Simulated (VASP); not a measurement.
Wanted: the native input for a VASP 6.6.1 run.

| Quantity | Value |
| --- | --- |
| Task | band structure |
| Functional | PBE |
| Potentials or basis | VASP PAW PBE potentials, release 64 (Sc_sv, F_s) |
| Cutoff | 400 eV |
| k mesh | 7 × 7 × 7 |
| Occupations | fermi-dirac, width 0.05 eV |
| Spin | no spin polarisation |
| Further INCAR settings | ALGO = Fast; EDIFF = 1e-06 |

ScF3:

```xyz
4
Lattice="4.0125 0.0000 0.0000 0.0000 4.0125 0.0000 0.0000 0.0000 4.0125" Properties=species:S:1:pos:R:3 pbc="T T T"
Sc    0.0000    0.0000    0.0000
F     0.0000    0.0000    2.0062
F     0.0000    2.0062    0.0000
F     2.0062    0.0000    0.0000
```

One way to write it, as run:

POSCAR

```
ScF3
1.0
    4.0124500000      0.0000000000      0.0000000000
    0.0000000000      4.0124500000      0.0000000000
    0.0000000000      0.0000000000      4.0124500000
Sc F
1 3
Direct
    0.0000000000      0.0000000000      0.0000000000
    0.0000000000      0.0000000000      0.5000000000
    0.0000000000      0.5000000000      0.0000000000
    0.5000000000      0.0000000000      0.0000000000
```

INCAR.step1

```
SYSTEM = ScF3
PREC = Accurate ; ENCUT = 400
EDIFF = 1E-6 ; ISMEAR = -1
SIGMA = 0.05 ; LREAL = .False.
LASPH = .True. ; NELM = 80
ALGO = Fast ; ISIF = 2
LWAVE = .False. ; LCHARG = .True.
LMAXMIX = 4 ; GGA = PE
```

KPOINTS.step1

```
regular mesh
0
Gamma
  7 7 7
  0 0 0
```

INCAR.step2

```
SYSTEM = ScF3
PREC = Accurate ; ENCUT = 400
EDIFF = 1E-6 ; ISMEAR = 0
SIGMA = 0.05 ; LREAL = .False.
LASPH = .True. ; NELM = 80
ALGO = Fast ; ISIF = 2
LWAVE = .False. ; LCHARG = .False.
LMAXMIX = 4 ; GGA = PE
ICHARG = 11
```

KPOINTS.step2

```
path GXMGRX,MR
15
line-mode
reciprocal
 0.0000000000  0.0000000000  0.0000000000  G
 0.0000000000  0.5000000000  0.0000000000  X

 0.0000000000  0.5000000000  0.0000000000  X
 0.5000000000  0.5000000000  0.0000000000  M

 0.5000000000  0.5000000000  0.0000000000  M
 0.0000000000  0.0000000000  0.0000000000  G

 0.0000000000  0.0000000000  0.0000000000  G
 0.5000000000  0.5000000000  0.5000000000  R

 0.5000000000  0.5000000000  0.5000000000  R
 0.0000000000  0.5000000000  0.0000000000  X

 0.5000000000  0.5000000000  0.0000000000  M
 0.5000000000  0.5000000000  0.5000000000  R
```

Potentials or basis: VASP PAW PBE potentials, release 64 (Sc_sv, F_s).

Run with:

```console
$ cat potpaw_PBE.64/Sc_sv/POTCAR potpaw_PBE.64/F_s/POTCAR > POTCAR
$ cp INCAR.step1 INCAR
$ cp KPOINTS.step1 KPOINTS
$ mpirun -np 1 vasp_std > vasp.out
$ cp INCAR.step2 INCAR
$ cp KPOINTS.step2 KPOINTS
$ mpirun -np 1 vasp_std > vasp.out
```

It gave:

```json
{"Band gap on the k mesh": "6.34 eV, indirect (least direct gap 6.83 eV)", "Band gap along the path": "6.31 eV, indirect (least direct gap 6.83 eV)"}
```

Caveat: the log is that of the step along the path at fixed density, whose energy, stress, charges and moments have no meaning.

Run time: 36 s on 1 thread of Intel(R) Xeon(R) 6975P-C (Granite Rapids), with other jobs on the host, peak memory 0.19 GiB.
